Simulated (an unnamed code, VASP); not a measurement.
**Cross-check of Al2Se3O12 (R-3) between VASP and the unnamed code**

Wanted: the spread between two codes on one cell, functional and k mesh. Of the first pair: The structure shown is the start of the unnamed-code relaxation below; VASP solves that cell, so the two are compared at the walk's first step.

Main program and level: unnamed code; plane waves, with VASP 6.6.1 beside it; PBEsol.

## Step 1: The structure

It takes space group R-3 (No. 148, trigonal). The conventional cell has a = 8.313 Å, b = 8.313 Å, c = 22.223 Å, α = 90.00°, β = 90.00°, γ = 120.00°. Al has 6 O at 1.89 Å nearest. Al has 6 O at 1.88 to 1.89 Å nearest. Nearest to Se lie 4 O at 1.63 to 1.65 Å. O has 1 Se at 1.64 Å and 1 Al at 1.89 Å nearest. Nearest to O lie 1 Se at 1.63 Å and 1 Al at 1.89 Å. Nearest to O lie 1 Se at 1.64 Å and 1 Al at 1.88 Å. Farther neighbours and most contacts between anions are not listed.

## Step 2: unnamed code: relaxation, PBEsol

The unnamed code runs on its PAW soft_1 files.

The two programs are compared at the cell with which this relaxation starts, whose forces are those of its first step.

Input file input.yaml:

```yaml
crystal:
  lattice:
    - [4.1565184, 2.399767, 7.4076172]
    - [-4.1565184, 2.399767, 7.4076172]
    - [0.0, -4.799534, 7.4076172]
  atoms:
    - { symbol: Al, position: [0.35184332, 0.35184332, 0.35184332] }
    - { symbol: Al, position: [0.1416903, 0.1416903, 0.1416903] }
    - { symbol: Al, position: [0.8583097, 0.8583097, 0.8583097] }
    - { symbol: Al, position: [0.64815668, 0.64815668, 0.64815668] }
    - { symbol: Se, position: [0.0333303, 0.75147009, 0.46195186] }
    - { symbol: Se, position: [0.46195186, 0.0333303, 0.75147009] }
    - { symbol: Se, position: [0.75147009, 0.46195186, 0.0333303] }
    - { symbol: Se, position: [0.24852991, 0.53804814, 0.9666697] }
    - { symbol: Se, position: [0.53804814, 0.9666697, 0.24852991] }
    - { symbol: Se, position: [0.9666697, 0.24852991, 0.53804814] }
    - { symbol: O, position: [0.18571976, 0.52448309, 0.49058933] }
    - { symbol: O, position: [0.12272156, 0.89702348, 0.24442919] }
    - { symbol: O, position: [0.01118345, 0.79944831, 0.62927651] }
    - { symbol: O, position: [0.48156721, 0.81842559, 0.7898563] }
    - { symbol: O, position: [0.24442919, 0.12272156, 0.89702348] }
    - { symbol: O, position: [0.49058933, 0.18571976, 0.52448309] }
    - { symbol: O, position: [0.52448309, 0.49058933, 0.18571976] }
    - { symbol: O, position: [0.7898563, 0.48156721, 0.81842559] }
    - { symbol: O, position: [0.20055169, 0.37072349, 0.98881655] }
    - { symbol: O, position: [0.81842559, 0.7898563, 0.48156721] }
    - { symbol: O, position: [0.10297652, 0.75557081, 0.87727844] }
    - { symbol: O, position: [0.37072349, 0.98881655, 0.20055169] }
    - { symbol: O, position: [0.62927651, 0.01118345, 0.79944831] }
    - { symbol: O, position: [0.89702348, 0.24442919, 0.12272156] }
    - { symbol: O, position: [0.18157441, 0.2101437, 0.51843279] }
    - { symbol: O, position: [0.79944831, 0.62927651, 0.01118345] }
    - { symbol: O, position: [0.2101437, 0.51843279, 0.18157441] }
    - { symbol: O, position: [0.47551691, 0.50941067, 0.81428024] }
    - { symbol: O, position: [0.50941067, 0.81428024, 0.47551691] }
    - { symbol: O, position: [0.75557081, 0.87727844, 0.10297652] }
    - { symbol: O, position: [0.51843279, 0.18157441, 0.2101437] }
    - { symbol: O, position: [0.98881655, 0.20055169, 0.37072349] }
    - { symbol: O, position: [0.87727844, 0.10297652, 0.75557081] }
    - { symbol: O, position: [0.81428024, 0.47551691, 0.50941067] }
basis:
  ecutwfc: 420
  xc_grid: 2
hamiltonian:
  xc: pbesol
  pseudopotentials: { kind: paw, paw: { folder: soft_1 }, xc_functional: pbe }
kpoints:
  mp_grid: { grid: [4, 4, 4] }
scf:
  occupations: { method: fermi_dirac, width: 0.01 }
  max_iter: 150
output:
  forces: true
  stress: true
relax:
  f_tol: 0.01
  max_steps: 60
  cell: {}
checkpoint:
  write: "../pbesol.run"
  compress: false
  write_wavefunctions: false
  write_every: 100000
```

Command:

```bash
$ dft run input.yaml --threads 4 --pin off --max-ram 6594MiB --backend cpu --events-out ev --progress --plain --runs-dir out
```

Numbers of over 12 decimals in the logs are rounded to 6 here.

What it wrote:

```text
Engine: dft, aarch64-unknown-linux-gnu
Pseudopotentials: kind: paw
Pseudopotential: Al, paw, valence charge 3, recommended cutoff 420 eV (normal), soft_1/Al.paw
Pseudopotential: Se, paw, valence charge 16, recommended cutoff 420 eV (normal), soft_1/Se.paw
Pseudopotential: O, paw, valence charge 6, recommended cutoff 420 eV (normal), soft_1/O.paw
Functional definition: PBEsol
  exchange = pbesol_x
  correlation = pbesol_c
Crystal: 34 atoms, lattice volume = 443.331 Å³
Basis set: ecut = 420 eV, 8671 PW (Γ), exchange–correlation on 120×120×120 points (8 copies of the dense FFT grid, shifted against one another)
Bands: 160, of which v1, the nominal top of the filled ones, is band 126 counted from 1 (125 counted from 0)
Symmetry: 6 space group operations
Space group: R-3 (ITA 148), of the structure as read, at distance tolerance 7.6e-5 Å
k-points: 14 of 64
Non-local potential: Al, projectors of the file, l = 0: 2, l = 1: 2, l = 2: 1
Non-local potential: Se, projectors of the file, l = 0: 2, l = 1: 2, l = 2: 3, l = 3: 1
Non-local potential: O, projectors of the file, l = 0: 2, l = 1: 2, l = 2: 1
PAW form: soft (Blöchl's): semilocal exchange-correlation on the pseudo side does not see the compensation charge
PAW frozen core: Al, regenerated for the run's functional, and the local potential with it (the file was generated under x = pbe(κ = 0.804, μ = 0.219515), c = pbe(β = 0.066725))
PAW frozen core: Se, regenerated for the run's functional, and the local potential with it (the file was generated under x = pbe(κ = 0.804, μ = 0.219515), c = pbe(β = 0.066725))
PAW frozen core: O, regenerated for the run's functional, and the local potential with it (the file was generated under x = pbe(κ = 0.804, μ = 0.219515), c = pbe(β = 0.066725))
PAW one-centre angular grid: Al, 110 points (default); XC on 64 Gauss nodes
PAW one-centre angular grid: Se, 590 points (default); XC on 64 Gauss nodes
PAW one-centre angular grid: O, 110 points (default); XC on 64 Gauss nodes
Initial density: superposition of atomic densities (chi_scale 0.1, normalization cell, long waves kept (reshape's long-wave potential 0.10 eV rms))
Initial wavefunctions: pseudopotential atomic-orbital guess
Functional: x = pbesol(κ = 0.804, μ = 0.123457), c = pbesol(β = 0.046)
SCF iter   1: F=—  HF=-48101.678116 eV  |F-HF|=—  |Δ(HF+E_count)|=         —  Δρ=1.13e-1  dr2=4.93e1  ethr=3.10e-3  ⟨swp⟩=5.9  Hψ=9062  notcnv=0  defer=59
preconditioner: auto → Resta (q_TF=auto, 2.483 Å⁻¹)  ε∞=3.3  [insulator: Δε(μ)=4.528 eV  Ē_g=16.252 eV  σ=0.010 eV  W_gap=1.00  n_scr=118 (ndim 8)  ℏωp=24.4 eV  f_vac=0.141  D(μ)=0.00/eV (n_scr^D=0)  ε∞_Penn≈3.3]
SCF iter   2: F=—  HF=-48088.999567 eV  |F-HF|=—  |Δ(HF+E_count)|=    1.27e1  Δρ=4.09e-2  dr2=2.62e0  ethr=3.10e-3  ⟨swp⟩=3.0  Hψ=4004  notcnv=0  defer=392
SCF iter   3: F=—  HF=-48088.475910 eV  |F-HF|=—  |Δ(HF+E_count)|=   5.24e-1  Δρ=1.90e-2  dr2=7.53e-1  ethr=1.04e-3  ⟨swp⟩=3.0  Hψ=3696  notcnv=0  defer=392
SCF iter   4: F=—  HF=-48088.409015 eV  |F-HF|=—  |Δ(HF+E_count)|=   6.69e-2  Δρ=2.71e-3  dr2=3.03e-2  ethr=2.99e-4  ⟨swp⟩=2.8  Hψ=3052  notcnv=0  defer=392
SCF iter   5: F=—  HF=-48088.415237 eV  |F-HF|=—  |Δ(HF+E_count)|=   6.22e-3  Δρ=1.35e-3  dr2=6.49e-3  ethr=1.20e-5  ⟨swp⟩=3.0  Hψ=3780  notcnv=0  defer=392
SCF iter   6: F=—  HF=-48088.418951 eV  |F-HF|=—  |Δ(HF+E_count)|=   3.71e-3  Δρ=6.51e-4  dr2=1.67e-3  ethr=2.58e-6  ⟨swp⟩=3.0  Hψ=3138  notcnv=0  defer=392
SCF iter   7: F=—  HF=-48088.420044 eV  |F-HF|=—  |Δ(HF+E_count)|=   1.09e-3  Δρ=1.47e-4  dr2=1.66e-4  ethr=6.63e-7  ⟨swp⟩=2.0  Hψ=2834  notcnv=0  defer=392
SCF iter   8: F=—  HF=-48088.420385 eV  |F-HF|=—  |Δ(HF+E_count)|=   3.40e-4  Δρ=5.89e-5  dr2=2.42e-5  ethr=6.59e-8  ⟨swp⟩=2.0  Hψ=2772  notcnv=0  defer=392
SCF iter   9: F=—  HF=-48088.420516 eV  |F-HF|=—  |Δ(HF+E_count)|=   1.31e-4  Δρ=7.30e-5  dr2=2.06e-5  ethr=9.62e-9  ⟨swp⟩=2.0  Hψ=3584  notcnv=0  defer=392
SCF iter  10: F=—  HF=-48088.420514 eV  |F-HF|=—  |Δ(HF+E_count)|=   1.75e-6  Δρ=1.10e-5  dr2=6.95e-7  ethr=8.19e-9  ⟨swp⟩=2.0  Hψ=2790  notcnv=0  defer=392
[...]
SCF iter  12: F=-48088.420515 eV  HF=-48088.420515 eV  |F-HF|=1.66e-8  |Δ(HF+E_count)|=   5.39e-8  Δρ=2.08e-6  dr2=1.81e-8  ethr=3.97e-11  ⟨swp⟩=4.0  Hψ=6748  notcnv=0
SCF 1 converged in 12 iterations: F = -48088.420515 eV  dr2 = 1.81e-8
  greatest PAW one-centre occupation: 1.000 electrons in one spin orbital (limit 2), on the Se atom at site 8 (counted from 0), in its partial waves of l = 2
[...]
SCF iter   3: F=—  HF=-48088.448945 eV  |F-HF|=—  |Δ(HF+E_count)|=   4.31e-5  Δρ=4.78e-5  dr2=8.16e-6  ethr=2.03e-8  ⟨swp⟩=2.0  Hψ=2968  notcnv=0
SCF iter   4: F=—  HF=-48088.449028 eV  |F-HF|=—  |Δ(HF+E_count)|=   8.39e-5  Δρ=1.10e-5  dr2=4.49e-7  ethr=3.24e-9  ⟨swp⟩=2.0  Hψ=3356  notcnv=0
SCF iter   5: F=—  HF=-48088.449029 eV  |F-HF|=—  |Δ(HF+E_count)|=   1.33e-7  Δρ=4.69e-6  dr2=6.21e-8  ethr=1.78e-10  ⟨swp⟩=2.2  Hψ=3282  notcnv=0
SCF iter   6: F=-48088.449029 eV  HF=-48088.449029 eV  |F-HF|=1.73e-9  |Δ(HF+E_count)|=   3.36e-8  Δρ=1.86e-6  dr2=1.17e-8  ethr=4.88e-12  ⟨swp⟩=4.0  Hψ=7144  notcnv=0
SCF 8 converged in 6 iterations: F = -48088.449029 eV  dr2 = 1.17e-8
[...]
basis re-selected at this cell: Δ(F+E_penalty+E_count) = -1.127e-3 eV, ΔP = +0.002 GPa vs the last step (what re-selecting the basis moved, of the pressure what is left beyond the Pulay correction that the steps carried, after the strain that the cell walked since its last selection, with what the two solves' SCF thresholds leave and, on support functions, any second-order correction that the steps lacked; it is no m [...]
SCF converged after 4 iterations
Free energy (F): -48088.450156 eV
Harris-Foulkes:  -48088.450156 eV  (|F-HF|=3.93e-9)
Internal energy: -48088.450156 eV  (E = F + TS)
E sigma→0 (E₀):  -48088.450156 eV
Fermi energy:    4.819997 eV
--- Per-component energies (eV) ---
  E_band       = -3573.467561
  E_kinetic    = 4820.147134
  E_local      = -31719.816614  (includes V_loc(G=0)·N_el)
  E_nonlocal   = -795.218071
  E_hartree    = 14571.932676
  E_xc         = -2346.970173
  E_vxc        = -2828.914669  (∫ρ·V_xc dr)
  E_paw        = -18119.502136  (= ΣΔE_a)
  E_vpaw       = -2193.549369  (= ΣTr[D̂ρ^β])
  E_aug_tail   = 0.017310  (compensation charges beyond the density's cutoff)
  E_ewald      = -14506.014459
  E_core_change = 6.974177  (= ΣΔE_core)
  E_smearing   = -0.000000  (= −TS)
  E_closure    = 0.000000  (closes the sum)
  Σ components = -48088.450156   (vs F -48088.450156, Δ=0.00e0)
--- Forces (eV/Å), atoms counted from 1 ---
  atom   1  Al     0.00000000     0.00000000     0.00149343
  atom   2  Al     0.00000000     0.00000000    -0.00063357
  atom   3  Al     0.00000000     0.00000000     0.00063357
  atom   4  Al     0.00000000    -0.00000000    -0.00149343
  atom   5  Se    -0.00046254    -0.00287235    -0.00046386
  atom   6  Se     0.00271879     0.00103560    -0.00046386
  atom   7  Se    -0.00225626     0.00183674    -0.00046386
  atom   8  Se     0.00225626    -0.00183674     0.00046386
  atom   9  Se    -0.00271879    -0.00103560     0.00046386
  atom  10  Se     0.00046254     0.00287235     0.00046386
  atom  11  O      0.00140681    -0.00029757    -0.00118298
  atom  12  O     -0.00046761     0.00184812     0.00083218
  atom  13  O      0.00016274     0.00068360     0.00040848
  atom  14  O     -0.00002743    -0.00060801    -0.00033296
  atom  15  O     -0.00136671    -0.00132902     0.00083218
  atom  16  O     -0.00044570     0.00136712    -0.00118298
  atom  17  O     -0.00096111    -0.00106954    -0.00118298
  atom  18  O      0.00054026     0.00028025    -0.00033296
  atom  19  O     -0.00051065     0.00048274    -0.00040848
  atom  20  O     -0.00051283     0.00032776    -0.00033296
  atom  21  O     -0.00183432     0.00051910    -0.00083218
  atom  22  O      0.00067339     0.00020086    -0.00040848
  atom  23  O     -0.00067339    -0.00020086     0.00040848
  atom  24  O      0.00183432    -0.00051910     0.00083218
  atom  25  O      0.00051283    -0.00032776     0.00033296
  atom  26  O      0.00051065    -0.00048274     0.00040848
  atom  27  O     -0.00054026    -0.00028025     0.00033296
  atom  28  O      0.00096111     0.00106954     0.00118298
  atom  29  O      0.00044570    -0.00136712     0.00118298
  atom  30  O      0.00136671     0.00132902    -0.00083218
  atom  31  O      0.00002743     0.00060801     0.00033296
  atom  32  O     -0.00016274    -0.00068360    -0.00040848
  atom  33  O      0.00046761    -0.00184812    -0.00083218
  atom  34  O     -0.00140681     0.00029757     0.00118298
  max |Σ_I F_I| component: 1.73e-18 eV/Å
--- Stress (GPa, compression-positive) ---
        0.008407       0.000000       0.000000
       -0.000000       0.008407       0.000000
        0.000000       0.000000       0.006608
  P = ⅓ Tr σ = 0.0078 GPa (0.078 kbar)
--- Relaxed structure (7 steps of the walk, 7 accepted, 2 SCFs on fresh bases) ---
  F+E_penalty+E_count = -48088.45015610 eV   max|allowed force component| = 2.872e-3 eV/Å   (the final SCF, on the basis selected at the relaxed cell)
  cell:  # Å, volume = 447.6172 Å³
    - [4.160398, 2.402007, 7.465283]
    - [-4.160398, 2.402007, 7.465283]
    - [4.7324490045719916e-18, -4.804014, 7.465283]
  atoms:
    - { symbol: Al, position: [0.350748, 0.350748, 0.350748] }
    - { symbol: Al, position: [0.142710, 0.142710, 0.142710] }
    - { symbol: Al, position: [0.857290, 0.857290, 0.857290] }
    - { symbol: Al, position: [0.649252, 0.649252, 0.649252] }
    - { symbol: Se, position: [0.033624, 0.751347, 0.461702] }
    - { symbol: Se, position: [0.461702, 0.033624, 0.751347] }
    - { symbol: Se, position: [0.751347, 0.461702, 0.033624] }
    - { symbol: Se, position: [0.248653, 0.538298, 0.966376] }
    - { symbol: Se, position: [0.538298, 0.966376, 0.248653] }
    - { symbol: Se, position: [0.966376, 0.248653, 0.538298] }
    - { symbol: O, position: [0.184945, 0.523755, 0.489659] }
    - { symbol: O, position: [0.123827, 0.897603, 0.244180] }
    - { symbol: O, position: [0.013927, 0.795713, 0.629752] }
    - { symbol: O, position: [0.480752, 0.818130, 0.792428] }
    - { symbol: O, position: [0.244180, 0.123827, 0.897603] }
    - { symbol: O, position: [0.489659, 0.184945, 0.523755] }
    - { symbol: O, position: [0.523755, 0.489659, 0.184945] }
    - { symbol: O, position: [0.792428, 0.480752, 0.818130] }
    - { symbol: O, position: [0.204287, 0.370248, 0.986073] }
    - { symbol: O, position: [0.818130, 0.792428, 0.480752] }
    - { symbol: O, position: [0.102397, 0.755820, 0.876173] }
    - { symbol: O, position: [0.370248, 0.986073, 0.204287] }
    - { symbol: O, position: [0.629752, 0.013927, 0.795713] }
    - { symbol: O, position: [0.897603, 0.244180, 0.123827] }
    - { symbol: O, position: [0.181870, 0.207572, 0.519248] }
    - { symbol: O, position: [0.795713, 0.629752, 0.013927] }
    - { symbol: O, position: [0.207572, 0.519248, 0.181870] }
    - { symbol: O, position: [0.476245, 0.510341, 0.815055] }
    - { symbol: O, position: [0.510341, 0.815055, 0.476245] }
    - { symbol: O, position: [0.755820, 0.876173, 0.102397] }
    - { symbol: O, position: [0.519248, 0.181870, 0.207572] }
    - { symbol: O, position: [0.986073, 0.204287, 0.370248] }
    - { symbol: O, position: [0.876173, 0.102397, 0.755820] }
    - { symbol: O, position: [0.815055, 0.476245, 0.510341] }
```

The job ended after 3.8 min (4 threads of Arm Neoverse V1, shared host; peak memory 2.2 GiB).

In the SCF lines HF is the Harris–Foulkes energy and dr2 the Hartree energy of the density residual, in eV; the loop may stop once dr2 is under the threshold and the program's other checks hold. Hψ counts applications of the Hamiltonian.

## Step 3: VASP: single point, PBEsol, start cell, pair 1

The same cell, functional, mesh and smearing now go to VASP, with its own data sets.

Lines of VASP's logs that name or quote its potential files are left out.

Input file INCAR:

```
SYSTEM = Al2Se3O12
PREC = Accurate
ENCUT = 520
EDIFF = 1E-06
NELM = 120
ISMEAR = -1
SIGMA = 0.01
LREAL = Auto
ALGO = Normal
GGA = PS
NBANDS = 120
LORBIT = 11
LWAVE = .FALSE.
LCHARG = .FALSE.
ISIF = 2
LASPH = .TRUE.
GGA_COMPAT = .FALSE.
EFERMI = MIDGAP
KPAR = 4
```

Input file POSCAR:

```
Al2Se3O12
1.0
    4.1565180000      2.3997670000      7.4076170000
   -4.1565180000      2.3997670000      7.4076170000
    0.0000000000     -4.7995340000      7.4076170000
Al Se O
4 6 24
Direct
    0.3518433346      0.3518433346      0.3518433346
    0.1416903259      0.1416903259      0.1416903259
    0.8583097191      0.8583097191      0.8583097191
    0.6481567104      0.6481567104      0.6481567104
    0.0333302592      0.7514700580      0.4619519109
    0.4619518573      0.0333303525      0.7514700183
    0.7514701116      0.4619518177      0.0333302989
    0.2485298884      0.5380481823      0.9666697011
    0.5380481427      0.9666696475      0.2485299817
    0.9666697408      0.2485299420      0.5380480891
    0.1857197515      0.5244831107      0.4905893764
    0.1227215459      0.8970234977      0.2444292517
    0.0111834367      0.7994482777      0.6292765584
    0.4815672369      0.8184256362      0.7898562646
    0.2444292475      0.1227216067      0.8970234410
    0.4905893799      0.1857197751      0.5244830836
    0.5244831071      0.4905893528      0.1857197786
    0.7898563126      0.4815672591      0.8184255660
    0.2005517298      0.3707234937      0.9888165037
    0.8184256576      0.7898563119      0.4815671682
    0.1029765432      0.7555708541      0.8772784425
    0.3707235036      0.9888165806      0.2005516430
    0.6292764964      0.0111834194      0.7994483570
    0.8970235018      0.2444291909      0.1227216025
    0.1815743424      0.2101436881      0.5184328318
    0.7994482702      0.6292765063      0.0111834963
    0.2101436874      0.5184327409      0.1815744340
    0.4755169379      0.5094106922      0.8142802664
    0.5094106651      0.8142802699      0.4755169614
    0.7555707975      0.8772784383      0.1029766040
    0.5184327631      0.1815743638      0.2101437354
    0.9888165633      0.2005517223      0.3707234416
    0.8772784991      0.1029765473      0.7555707933
    0.8142802935      0.4755169343      0.5094106686
```

Input file KPOINTS:

```
Automatic mesh
0
Gamma
4 4 4
0 0 0
```

Potentials, in the order of the species: Al, Se and O (PBE family, release 64).

Command:

```bash
$ mpirun -np 4 vasp_std
```

What it wrote:

```text
[banner, memory and clock lines left out]
running    4 mpi-ranks, on    1 nodes
[...]
|                                                                             |
|               ----> ADVICE to this user running VASP <----                  |
|                                                                             |
|     You enforced a specific xc type in the INCAR file but a different       |
|     [... a line on the potential file left out ...]
|     I HOPE YOU KNOW WHAT YOU ARE DOING!                                     |
|                                                                             |

 LDA part: xc-table for (Slater+PW92), standard interpolation
 POSCAR, INCAR and KPOINTS ok, starting setup
[...]
entering main loop
       N       E                     dE             d eps       ncg     rms          rms(c)
DAV:   1     0.132572207850E+04    0.13257E+04   -0.10166E+05  3416   0.149E+03
DAV:   2    -0.141381468059E+03   -0.14671E+04   -0.14292E+04  4120   0.339E+02
DAV:   3    -0.244914128325E+03   -0.10353E+03   -0.10245E+03  4024   0.959E+01
DAV:   4    -0.246800803312E+03   -0.18867E+01   -0.18743E+01  4048   0.136E+01
[...]
DAV:  14    -0.209453431380E+03   -0.35913E-05   -0.86722E-06  4096   0.154E-02    0.841E-03
DAV:  15    -0.209453435907E+03   -0.45274E-05   -0.87485E-06  3936   0.919E-03    0.342E-03
DAV:  16    -0.209453436164E+03   -0.25679E-06   -0.44397E-07  2504   0.400E-03
   1 F= -.20945344E+03 E0= -.20945344E+03  d E =0.000000E+00
```

Parts of OUTCAR (step 3):

```text
  Total        8.5059158      8.5059173      8.0211339     -0.0000032      0.0000000      0.0000000
  in kB       30.7399496     30.7399550     28.9879722     -0.0000116      0.0000000      0.0000000
  external PRESSURE =      30.1559589 kB  Pullay stress =       0.0000000 kB

 POSITION                                       TOTAL-FORCE (eV/Angst)
 -----------------------------------------------------------------------------------
      0.00000      0.00000      7.81896         0.000000      0.000000     -0.066210
      0.00000      0.00000      3.14876         0.000000      0.000000      0.111081
      0.00000      0.00000     19.07409         0.000000      0.000000     -0.111081
      0.00000      0.00000     14.40389         0.000000      0.000000      0.066210
     -2.98496     -0.33382      9.23546        -0.040647     -0.142896     -0.047431
      1.78157     -2.41814      9.23546         0.144076      0.036247     -0.047431
      1.20339      2.75196      9.23546        -0.103428      0.106650     -0.047431
     -1.20339     -2.75196     12.98739         0.103428     -0.106650      0.047431
     -1.78157      2.41814     12.98739        -0.144076     -0.036247      0.047431
      2.98496      0.33382     12.98739         0.040647      0.142896      0.047431
     -1.40808     -0.65028      8.89501         0.429681     -0.103041     -0.052995
     -3.21840      1.27400      9.36452        -0.051398      0.552429      0.004272
     -3.27644     -1.07491     10.66629        -0.020986     -0.166473      0.415632
     -1.40016     -0.67126     15.48080         0.206754     -0.233050     -0.316695
[...]
-----------------------------------------------------------------------------------
    total drift:                                0.000000      0.000000     -0.007763

  FREE ENERGIE OF THE ION-ELECTRON SYSTEM (eV)
  ---------------------------------------------------
  free  energy   TOTEN  =      -209.4534361641 eV

  energy  without entropy=     -209.4534361641  energy(sigma->0) =     -209.45343616

[... 3 further parts left out ...]
[key lines of the parts left out:]
E-fermi :   2.3131
```

The run ends at a pressure of 3.02 GPa, with forces up to 0.55 eV/Å.

[end of part 1 of 2]

[Lines on the potential files, build, host, timing and source positions are cut from VASP's logs without a mark.]

[Logs are printed without paths, hosts, clocks, repeated set-up lines and the standing remarks that a program may print on its own settings, such as how far it seeks lower states.]

[Hosts, paths, dates, database ids (printed as entryN), source tags and the programs' standing remarks are cut or masked in the printed files.]

[VASP runs that did not converge can be left out without a line of their own.]
